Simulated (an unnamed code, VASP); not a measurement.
# BeTe: VASP beside the unnamed code

Aim: how closely do two programs agree when they are given the same cell, functional and k mesh? The cell is taken from a series of VASP runs on this material, whose earlier steps may have relaxed, scaled or displaced it; both programs get it as it stands. Other levels of theory on this material are compared in a session of their own.

Program: the unnamed code. Level of theory: plane waves, with VASP 6.6.1 beside it; band structure at LDA and band structure at r2SCAN, spin-orbit coupling. Results are calculated unless marked as measured.

**1. Set-up**

The structure is cubic, space group F-43m (No. 216). The conventional cell has a = 5.563 Å, b = 5.563 Å, c = 5.563 Å, α = 90.00°, β = 90.00°, γ = 90.00°. Nearest to Te lie 4 Be at 2.41 Å. Be has 4 Te at 2.41 Å nearest. Farther neighbours and most contacts between anions are not listed.

**2. VASP: band structure, LDA**

Levels along a path test the potential and the projectors away from the mesh points.

Lines of VASP's logs that name or quote its potential files are left out.

The input, INCAR:

```
SYSTEM = BeTe
PREC = Accurate
ENCUT = 350
EDIFF = 1E-06
NELM = 100
ISMEAR = 0
SIGMA = 0.03
LREAL = .FALSE.
ALGO = Normal
GGA = CA
NBANDS = 16
LORBIT = 11
LWAVE = .FALSE.
LCHARG = .FALSE.
KPAR = 4
```

The input, POSCAR:

```
BeTe
1.0
    0.0000000000      2.7816290079      2.7816290079
    2.7816290079      0.0000000000      2.7816290079
    2.7816290079      2.7816290079      0.0000000000
Te Be
1 1
Direct
    0.2500000000      0.2500000000      0.2500000000
    0.0000000000      0.0000000000      0.0000000000
```

The input, KPOINTS:

```
Automatic mesh
0
Gamma
6 6 6
0 0 0
```

The input, KPOINTS_OPT:

```
Line mode
10
Line-mode
Reciprocal
  0.00000000   0.00000000   0.00000000 GAMMA
  0.50000000   0.00000000   0.50000000 X

  0.50000000   0.00000000   0.50000000 X
  0.50000000   0.25000000   0.75000000 W

  0.50000000   0.25000000   0.75000000 W
  0.37500000   0.37500000   0.75000000 K

  0.37500000   0.37500000   0.75000000 K
  0.00000000   0.00000000   0.00000000 GAMMA

  0.00000000   0.00000000   0.00000000 GAMMA
  0.50000000   0.50000000   0.50000000 L

  0.50000000   0.50000000   0.50000000 L
  0.62500000   0.25000000   0.62500000 U

  0.62500000   0.25000000   0.62500000 U
  0.50000000   0.25000000   0.75000000 W

  0.50000000   0.25000000   0.75000000 W
  0.50000000   0.50000000   0.50000000 L

  0.50000000   0.50000000   0.50000000 L
  0.37500000   0.37500000   0.75000000 K

  0.62500000   0.25000000   0.62500000 U
  0.50000000   0.00000000   0.50000000 X
```

The projector-augmented-wave data sets are Te and Be (LDA family, release 64).

On the command line:

```console
$ mpirun -np 4 vasp_std
```

Numbers of over 12 decimals in the logs are rounded to 6 here.

What it wrote:

```text
[banner, memory and clock lines left out]
running    4 mpi-ranks, on    1 nodes
 distrk:  each k-point on    1 cores,    4 groups
 distr:  one band on    1 cores,    1 groups

 POSCAR found type information on POSCAR TeBe
 POSCAR found :  2 types and       2 ions
 LDA part: xc-table for (Slater(with rela. corr.)+CA(PZ))
 , standard interpolation
 POSCAR, INCAR and KPOINTS ok, starting setup
 FFT: planning ... GRIDC
 FFT: planning ... GRID_SOFT
 FFT: planning ... GRID
 WAVECAR not read
 entering main loop
       N       E                     dE             d eps       ncg     rms          rms(c)
DAV:   1     0.128269382333E+02    0.12827E+02   -0.24656E+03   512   0.296E+02
DAV:   2    -0.819584747260E+01   -0.21023E+02   -0.20263E+02   720   0.640E+01
DAV:   3    -0.892493069749E+01   -0.72908E+00   -0.72841E+00   656   0.116E+01
DAV:   4    -0.893264002545E+01   -0.77093E-02   -0.77091E-02   688   0.136E+00
DAV:   5    -0.893277587550E+01   -0.13585E-03   -0.13585E-03   664   0.169E-01    0.445E+00
DAV:   6    -0.877306229845E+01    0.15971E+00   -0.15306E-01   656   0.104E+00    0.260E+00
DAV:   7    -0.871992147348E+01    0.53141E-01   -0.11540E-01   624   0.105E+00    0.463E-01
DAV:   8    -0.871928567921E+01    0.63579E-03   -0.63654E-03   632   0.320E-01    0.109E-01
DAV:   9    -0.871934857426E+01   -0.62895E-04   -0.22942E-04   680   0.685E-02    0.381E-02
DAV:  10    -0.871935224778E+01   -0.36735E-05   -0.16101E-05   632   0.147E-02    0.154E-02
DAV:  11    -0.871935176987E+01    0.47791E-06   -0.13829E-06   664   0.460E-03
   1 F= -.87193518E+01 E0= -.87193518E+01  d E =-.113239E-24
 Start KPOINTS_OPT (optional k-point list driver)
k-point batch [1-16\100]
       N       E                     dE             ncg
DAV:   1     0.430173602626E+03   -0.22007E+04      512
DAV:   2     0.853805096079E+02   -0.34479E+03      680
DAV:   3     0.729636917791E+02   -0.12417E+02      656
DAV:   4     0.728298478937E+02   -0.13384E+00      712
DAV:   5     0.728273329003E+02   -0.25150E-02      680
DAV:   6     0.728272749818E+02   -0.57918E-04      664
DAV:   7     0.728272734883E+02   -0.14935E-05      672
DAV:   8     0.728272734512E+02   -0.37154E-07      560
[...]
k-point batch [97-100\100]
       N       E                     dE             ncg
DAV:   1     0.302423948603E+04   -0.91329E+03      128
DAV:   2     0.294250492228E+04   -0.81735E+02      168
DAV:   3     0.293984665527E+04   -0.26583E+01      152
DAV:   4     0.293981343829E+04   -0.33217E-01      184
DAV:   5     0.293981270677E+04   -0.73151E-03      152
DAV:   6     0.293981268784E+04   -0.18934E-04      176
DAV:   7     0.293981268730E+04   -0.54125E-06      168
```

OUTCAR, selected parts (step 2):

```text
ion  position               nearest neighbor table
   1  0.250  0.250  0.250-   2 2.41   2 2.41   2 2.41   2 2.41
   2  0.000  0.000  0.000-   1 2.41   1 2.41   1 2.41   1 2.41

  LATTYP: Found a face centered cubic cell.
 ALAT       =     5.5632580158

 Subroutine GETGRP returns: Found 24 space group operations
 (whereof 24 operations were pure point group operations)

The static configuration has the point symmetry T_d .

 Found     16 irreducible k-points:

   k-points           NKPTS =     16   k-points in BZ     NKDIM =     16   number of bands    NBANDS=     16

   dimension x,y,z NGX =    24 NGY =   24 NGZ =   24
   dimension x,y,z NGXF=    48 NGYF=   48 NGZF=   48

   ENCUT  =  350.0 eV  25.72 Ry    5.07 a.u.   6.00  6.00  6.00*2*pi/ulx,y,z

   NELECT =       8.0000    total number of electrons

 k-points in reciprocal lattice and weights: Automatic mesh
   0.00000000  0.00000000  0.00000000       0.005
   0.16666667  0.00000000  0.00000000       0.037
   0.33333333  0.00000000  0.00000000       0.037
   0.50000000  0.00000000  0.00000000       0.019
   0.16666667  0.16666667  0.00000000       0.028
   0.33333333  0.16666667  0.00000000       0.111
   0.50000000  0.16666667  0.00000000       0.111
  -0.33333333  0.16666667  0.00000000       0.111
  -0.16666667  0.16666667  0.00000000       0.056
[...]
-0.33333333  0.33333333  0.16666667       0.111
  -0.33333333  0.50000000  0.16666667       0.056

 average (electrostatic) potential at core
       1 -89.2649       2 -31.7138

 E-fermi :   5.5767

 k-point     1 :       0.0000    0.0000    0.0000
  band No.  band energies     occupation
      1      -7.1987      2.00000
      2       5.3666      2.00000
      3       5.3666      2.00000
      4       5.3666      2.00000
      5       8.9185      0.00000
      6       8.9185      0.00000
      7       8.9185      0.00000
      8       9.3612      0.00000
      9      13.5985      0.00000
    ...

 k-point     2 :       0.1667    0.0000    0.0000
  band No.  band energies     occupation
      1      -6.9273      2.00000
      2       3.2954      2.00000
      3       4.9628      2.00000
      4       4.9628      2.00000
      5       8.8549      0.00000
      6       9.4846      0.00000
      7       9.4846      0.00000
      8      11.2987      0.00000
      9      14.1877      0.00000
    ...

 k-point     3 :       0.3333    0.0000    0.0000
  band No.  band energies     occupation
      1      -6.2434      2.00000
      2       0.7337      2.00000
      3       4.3948      2.00000
      4       4.3948      2.00000
      5       8.6133      0.00000
      6       9.9426      0.00000
      7       9.9426      0.00000
      8      13.0461      0.00000
      9      14.7535      0.00000
    ...

  Total        0.0036237      0.0036237      0.0036237     -0.0000000      0.0000000      0.0000000
  in kB        0.1348745      0.1348745      0.1348745     -0.0000000      0.0000000      0.0000000
  external PRESSURE =       0.1348745 kB  Pullay stress =       0.0000000 kB

  energy-cutoff  :      350.00
  volume of cell :       43.05
      direct lattice vectors                 reciprocal lattice vectors
     0.000000000  2.781629008  2.781629008    -0.179750786  0.179750786  0.179750786
     2.781629008  0.000000000  2.781629008     0.179750786 -0.179750786  0.179750786
     2.781629008  2.781629008  0.000000000     0.179750786  0.179750786 -0.179750786

 POSITION                                       TOTAL-FORCE (eV/Angst)
 -----------------------------------------------------------------------------------
      1.39081      1.39081      1.39081        -0.000000     -0.000000     -0.000000
      0.00000      0.00000      0.00000         0.000000      0.000000      0.000000
 -----------------------------------------------------------------------------------
    total drift:                                0.000000      0.000000      0.000000

  FREE ENERGIE OF THE ION-ELECTRON SYSTEM (eV)
  ---------------------------------------------------
  free  energy   TOTEN  =        -8.7193517699 eV

  energy  without entropy=       -8.7193517699  energy(sigma->0) =       -8.71935177

 total charge
# of ion       s       p       d       tot
------------------------------------------
    1        1.336   2.168   0.037   3.542
    2        0.375   0.603   0.000   0.978
--------------------------------------------------
tot          1.711   2.771   0.037   4.520

[... 3 further parts left out ...]
```

The run ends at a pressure of 0.01 GPa.

**3. The unnamed code: band structure, LDA**

The unnamed code runs on its default PAW (the set named soft_2) files.

The same cell, functional (in two slightly different forms), mesh and smearing now go to the unnamed code, which takes its cutoff from its data sets.

The input, input.yaml:

```yaml
crystal:
  lattice:
    - [0.0, 2.7816290079, 2.7816290079]
    - [2.7816290079, 0.0, 2.7816290079]
    - [2.7816290079, 2.7816290079, 0.0]
  atoms:
    - { symbol: Te, position: [0.25, 0.25, 0.25] }
    - { symbol: Be, position: [0.0, 0.0, 0.0] }
hamiltonian:
  xc: lda
  pseudopotentials: { kind: paw }
kpoints:
  mp_grid: { grid: [6, 6, 6] }
  band_path:
    path:
      - [0.0, 0.0, 0.0]
      - [0.16667, 0.0, 0.16667]
      - [0.33333, 0.0, 0.33333]
      - [0.5, 0.0, 0.5]
      - [0.5, 0.08333, 0.58333]
      - [0.5, 0.19444, 0.69444]
      - [0.5, 0.25, 0.75]
      - [0.45833, 0.29167, 0.75]
      - [0.40278, 0.34722, 0.75]
      - [0.375, 0.375, 0.75]
      - [0.20833, 0.20833, 0.41667]
      - [0.08333, 0.08333, 0.16667]
      - [0.0, 0.0, 0.0]
      - [0.22222, 0.22222, 0.22222]
      - [0.38889, 0.38889, 0.38889]
      - [0.51389, 0.47222, 0.51389]
      - [0.55556, 0.38889, 0.55556]
      - [0.61111, 0.27778, 0.61111]
      - [0.61111, 0.25, 0.63889]
      - [0.56944, 0.25, 0.68056]
      - [0.51389, 0.25, 0.73611]
      - [0.5, 0.27778, 0.72222]
      - [0.5, 0.38889, 0.61111]
      - [0.5, 0.47222, 0.52778]
      - [0.48611, 0.48611, 0.52778]
      - [0.43056, 0.43056, 0.63889]
      - [0.38889, 0.38889, 0.72222]
      - [0.59722, 0.19444, 0.59722]
      - [0.55556, 0.11111, 0.55556]
      - [0.5, 0.0, 0.5]
    npoints: 1
scf:
  occupations: { method: gaussian, width: 0.03 }
  n_extra_bands: 7
output:
  forces: true
  stress: true
  eigenvalues: true
```

On the command line:

```console
$ dft run input.yaml --threads 2 --pin off --max-ram 4608MiB --backend cpu --events-out ev --progress --plain --runs-dir out
```

What it wrote:

```text
scf.n_extra_bands = 7 over 9 filled bands (N_el = 18.0): the run solves 16 bands
Engine: dft, x86_64-unknown-linux-gnu
Pseudopotentials: kind: paw
Pseudopotential: Te, paw, valence charge 16, recommended cutoff 420 eV (normal), Te.paw
Pseudopotential: Be, paw, valence charge 2, recommended cutoff 420 eV (normal), Be.paw
Functional definition: SPW92
  exchange = slater_x
  correlation = pw_c
Crystal: 2 atoms, lattice volume = 43.045 Å³
Basis set: ecut = 420 eV, 869 PW (Γ)
Bands: 16, of which v1, the nominal top of the filled ones, is band 9 counted from 1 (8 counted from 0)
Symmetry: 24 space group operations
Space group: F-43m (ITA 216), of the structure as read, at distance tolerance 3.5e-5 Å
k-points: 16 of 216 (time reversal used)
Non-local potential: Te, projectors of the file, l = 0: 2, l = 1: 2, l = 2: 2, l = 3: 2
Non-local potential: Be, projectors of the file, l = 0: 2, l = 1: 2, l = 2: 1
PAW form: soft (Blöchl's): semilocal exchange-correlation on the pseudo side does not see the compensation charge
PAW frozen core: Te, regenerated for the run's functional, and the local potential with it (the file was generated under x = pbe(κ = 0.804, μ = 0.219515), c = pbe(β = 0.066725))
PAW frozen core: Be, regenerated for the run's functional, and the local potential with it (the file was generated under x = pbe(κ = 0.804, μ = 0.219515), c = pbe(β = 0.066725))
PAW one-centre angular grid: Te, 590 points (default); XC on 64 Gauss nodes
PAW one-centre angular grid: Be, 110 points (default); XC on 64 Gauss nodes
Initial density: superposition of atomic densities (neutral atoms: chi_scale 0, normalization atom), corrected by the library's trained network
Initial wavefunctions: pseudopotential atomic-orbital guess
Functional: x = slater, c = lda
SCF iter   1: F=—  HF=-6916.147998 eV  |F-HF|=—  |Δ(HF+E_count)|=         —  Δρ=4.86e-3  dr2=8.17e-3  ethr=1.77e-3  ⟨swp⟩=6.3  Hψ=1592  notcnv=0  defer=3
preconditioner: auto → none  [insulator: Δε(μ)=1.832 eV  Ē_g=12.815 eV  σ=0.030 eV  W_gap=1.00  n_scr=14 (ndim 8)  ℏωp=16.0 eV  f_vac=0.009  D(μ)=0.00/eV (n_scr^D=0)  ε∞_Penn≈2.6]
SCF iter   2: F=—  HF=-6916.145296 eV  |F-HF|=—  |Δ(HF+E_count)|=   2.70e-3  Δρ=1.98e-3  dr2=6.62e-4  ethr=4.54e-5  ⟨swp⟩=2.1  Hψ=463  notcnv=0  defer=43
SCF iter   3: F=—  HF=-6916.144966 eV  |F-HF|=—  |Δ(HF+E_count)|=   3.30e-4  Δρ=7.65e-4  dr2=1.09e-4  ethr=3.68e-6  ⟨swp⟩=2.0  Hψ=354  notcnv=0  defer=43
SCF iter   4: F=—  HF=-6916.144952 eV  |F-HF|=—  |Δ(HF+E_count)|=   1.36e-5  Δρ=1.21e-4  dr2=3.91e-6  ethr=6.08e-7  ⟨swp⟩=2.0  Hψ=273  notcnv=0  defer=43
SCF iter   5: F=—  HF=-6916.144951 eV  |F-HF|=—  |Δ(HF+E_count)|=   1.24e-6  Δρ=1.42e-5  dr2=8.31e-8  ethr=2.17e-8  ⟨swp⟩=2.1  Hψ=357  notcnv=0  defer=43
SCF iter   6: F=-6916.144951 eV  HF=-6916.144951 eV  |F-HF|=2.18e-11  |Δ(HF+E_count)|=   1.14e-8  Δρ=9.47e-7  dr2=2.17e-10  ethr=4.62e-10  ⟨swp⟩=6.8  Hψ=1185  notcnv=0
SCF 1 converged in 6 iterations: F = -6916.144951 eV  dr2 = 2.17e-10
  greatest PAW one-centre occupation: 0.999 electrons in one spin orbital (limit 2), on the Te atom at site 0 (counted from 0), in its partial waves of l = 2
NSCF: frozen V_eff on 30 k-points
SCF converged after 6 iterations
Free energy (F): -6916.144951 eV
Harris-Foulkes:  -6916.144951 eV  (|F-HF|=2.18e-11)
Internal energy: -6916.144951 eV  (E = F + TS)
E sigma→0 (E₀):  -6916.144951 eV
Fermi energy:    8.549392 eV
--- Per-component energies (eV) ---
  E_band       = -264.549001
  E_kinetic    = 202.176094
  E_local      = -1346.187475  (includes V_loc(G=0)·N_el)
  E_nonlocal   = -299.298030
  E_hartree    = 845.021802
  E_xc         = -143.317823
  E_vxc        = -125.611723  (∫ρ·V_xc dr)
  E_paw        = -4566.088049  (= ΣΔE_a)
  E_vpaw       = -385.671627  (= ΣTr[D̂ρ^β])
  E_aug_tail   = -0.000199  (compensation charges beyond the density's cutoff)
  E_ewald      = -1609.160220
  E_core_change = 0.708948  (= ΣΔE_core)
  E_smearing   = -0.000000  (= −TS)
  E_closure    = 0.000000  (closes the sum)
  Σ components = -6916.144951   (vs F -6916.144951, Δ=0.00e0)
--- Forces (eV/Å), atoms counted from 1 ---
  atom   1  Te     0.00000000    -0.00000000    -0.00000000
  atom   2  Be     0.00000000    -0.00000000    -0.00000000
  max |Σ_I F_I| component: 3.24e-16 eV/Å
--- Stress (GPa, compression-positive) ---
       -0.254390      -0.000000      -0.000000
       -0.000000      -0.254390       0.000000
       -0.000000       0.000000      -0.254390
  P = ⅓ Tr σ = -0.2544 GPa (-2.544 kbar)
--- Band table (eV; the first three rows and the last of 16) ---
  k-point 0: bands = [... 5 lower, -4.9421, 7.6497, 7.6497, 7.6497, 11.2385, 11.2385, 11.2385, 11.6082, ... 3 higher]
  k-point 1: bands = [... 5 lower, -4.6726, 5.5815, 7.2489, 7.2489, 11.1509, 11.8049, 11.8049, 13.5764, ... 3 higher]
  k-point 2: bands = [... 5 lower, -3.9948, 3.0280, 6.6835, 6.6835, 10.9059, 12.2695, 12.2695, 15.3524, ... 3 higher]
  k-point 15: bands = [... 5 lower, -2.9892, 2.7475, 4.0968, 4.3939, 11.2773, 11.9233, 15.0488, 15.4156, ... 3 higher]
```

Run time: 0.62 s. Hardware: 2 threads of Intel Xeon 6975P-C (Granite Rapids), shared host; peak memory 0.35 GiB.

**4. Comparison**

Known differences besides the potentials themselves: the two LDA forms differ slightly; the data sets hold 18 valence electrons in the unnamed code (default PAW (the set named soft_2) files) and 8 in VASP; the cutoff is 420 eV in the unnamed code and 350 eV in VASP; VASP's log shows a relativistic correction to its local exchange, the unnamed code's none. Total energies have different zeros and are not compared.

Compared:

| quantity | unnamed code | VASP | difference |
| --- | --- | --- | --- |
| pressure (GPa) | -0.25 | 0.01 | -0.27 |
| gap over the path points (eV) | 1.799 | 1.780 | +0.020 |

Levels at points of the path, from each program's valence-band top (eV; 3 filled, then empty):

```
k (reciprocal lattice)                           unnamed                              VASP
     0.000 0.000 0.000     0.00 0.00 0.00 3.59 3.59 3.59     0.00 0.00 0.00 3.55 3.55 3.55
     0.167 0.000 0.167  -1.73 -1.07 -1.07 2.96 5.14 5.20  -1.73 -1.08 -1.08 2.93 5.14 5.16
     0.333 0.000 0.333  -4.09 -2.32 -2.32 2.15 3.43 7.93  -4.10 -2.33 -2.33 2.13 3.40 7.87
     0.500 0.000 0.500  -5.26 -2.77 -2.77 1.80 2.63 9.89  -5.28 -2.79 -2.79 1.78 2.60 9.83
     0.500 0.083 0.583  -5.17 -3.02 -2.95 2.32 3.10 9.18  -5.18 -3.04 -2.97 2.30 3.06 9.15
     0.500 0.194 0.694  -4.80 -3.72 -3.33 4.18 4.75 6.74  -4.81 -3.74 -3.34 4.15 4.70 6.71
     0.500 0.250 0.750  -4.67 -3.90 -3.39 5.24 5.50 5.58  -4.69 -3.91 -3.40 5.21 5.43 5.56
     0.458 0.292 0.750  -4.75 -3.95 -3.12 4.12 5.42 6.41  -4.76 -3.97 -3.13 4.08 5.37 6.38
     0.403 0.347 0.750  -4.86 -4.07 -2.46 2.81 5.29 7.66  -4.88 -4.09 -2.48 2.78 5.24 7.62
     0.375 0.375 0.750  -4.88 -4.09 -2.34 2.61 5.27 8.00  -4.89 -4.11 -2.35 2.58 5.22 7.94
```

Among the levels compared at these points, filled levels agree within 18 meV and empty ones within 64 meV.

**5. The unnamed code: band structure, r2SCAN, spin-orbit coupling**

Levels along a path test the potential and the projectors away from the mesh points. The cell compared in this pair holds 45.40 Å³, against 43.05 Å³ for the pair before.

The cell is taken from a series of VASP runs on this material, whose earlier steps may have relaxed, scaled or displaced it; both programs get it as it stands.

input.yaml: that of step 3 with these lines changed.

```diff
@@ -2,5 +2,5 @@
   lattice:
-    - [0.0, 2.7816290079, 2.7816290079]
-    - [2.7816290079, 0.0, 2.7816290079]
-    - [2.7816290079, 2.7816290079, 0.0]
+    - [0.0, 2.8314587876, 2.8314587876]
+    - [2.8314587876, 0.0, 2.8314587876]
+    - [2.8314587876, 2.8314587876, 0.0]
   atoms:
@@ -9,4 +9,7 @@
 hamiltonian:
-  xc: lda
-  pseudopotentials: { kind: paw }
+  xc: r2scan
+  pseudopotentials: { kind: paw_fr }
+magnetization:
+  noncollinear: true
+  spin_orbit: true
 kpoints:
@@ -48,3 +51,3 @@
   occupations: { method: gaussian, width: 0.03 }
-  n_extra_bands: 7
+  n_extra_bands: 14
 output:
```

What it wrote:

```text
[...]
non-collinear run that drives no moment, with spin-orbit: no starting moment large enough to seed its density (crystal.atoms[].spin), no starting occupations that ask for one, no magnetisation constraint and no magnetic field, so the semilocal B_xc is pinned to zero
Crystal: 2 atoms, lattice volume = 45.401 Å³
[...]
k-point 1: bands = [... 14 lower, 6.4260, 6.4260, 6.9171, 6.9184, 10.9610, 10.9610, 11.5835, 11.5835, ... 10 higher]
  k-point 2: bands = [... 14 lower, 5.8425, 5.8425, 6.3480, 6.3494, 10.6551, 10.6551, 12.0608, 12.0608, ... 10 higher]
  k-point 15: bands = [... 14 lower, 3.3912, 3.6859, 3.9718, 4.0203, 11.1672, 11.1761, 11.6831, 11.7674, ... 10 higher]
[key lines of the parts left out:]
SCF converged after 7 iterations
Magnetization: |M| = 0.0000 μB,  M = (+0.0000, +0.0000, +0.0000) μB
Free energy (F): -7077.673647 eV
Fermi energy:    8.364261 eV
P = ⅓ Tr σ = -0.1323 GPa (-1.323 kbar)
```

The job ended after 5.1 s (2 threads; peak memory 0.62 GiB; 9.8 s of CPU time).

(Continued in part 2 of 2.)

[Lines on the potential files, build, host, timing and source positions are cut from VASP's logs without a mark.]

[Logs are printed without paths, hosts, clocks, repeated set-up lines and the standing remarks that a program may print on its own settings, such as how far it seeks lower states.]

[Hosts, paths, dates, database ids (printed as entryN), source tags and the programs' standing remarks are cut or masked in the printed files.]
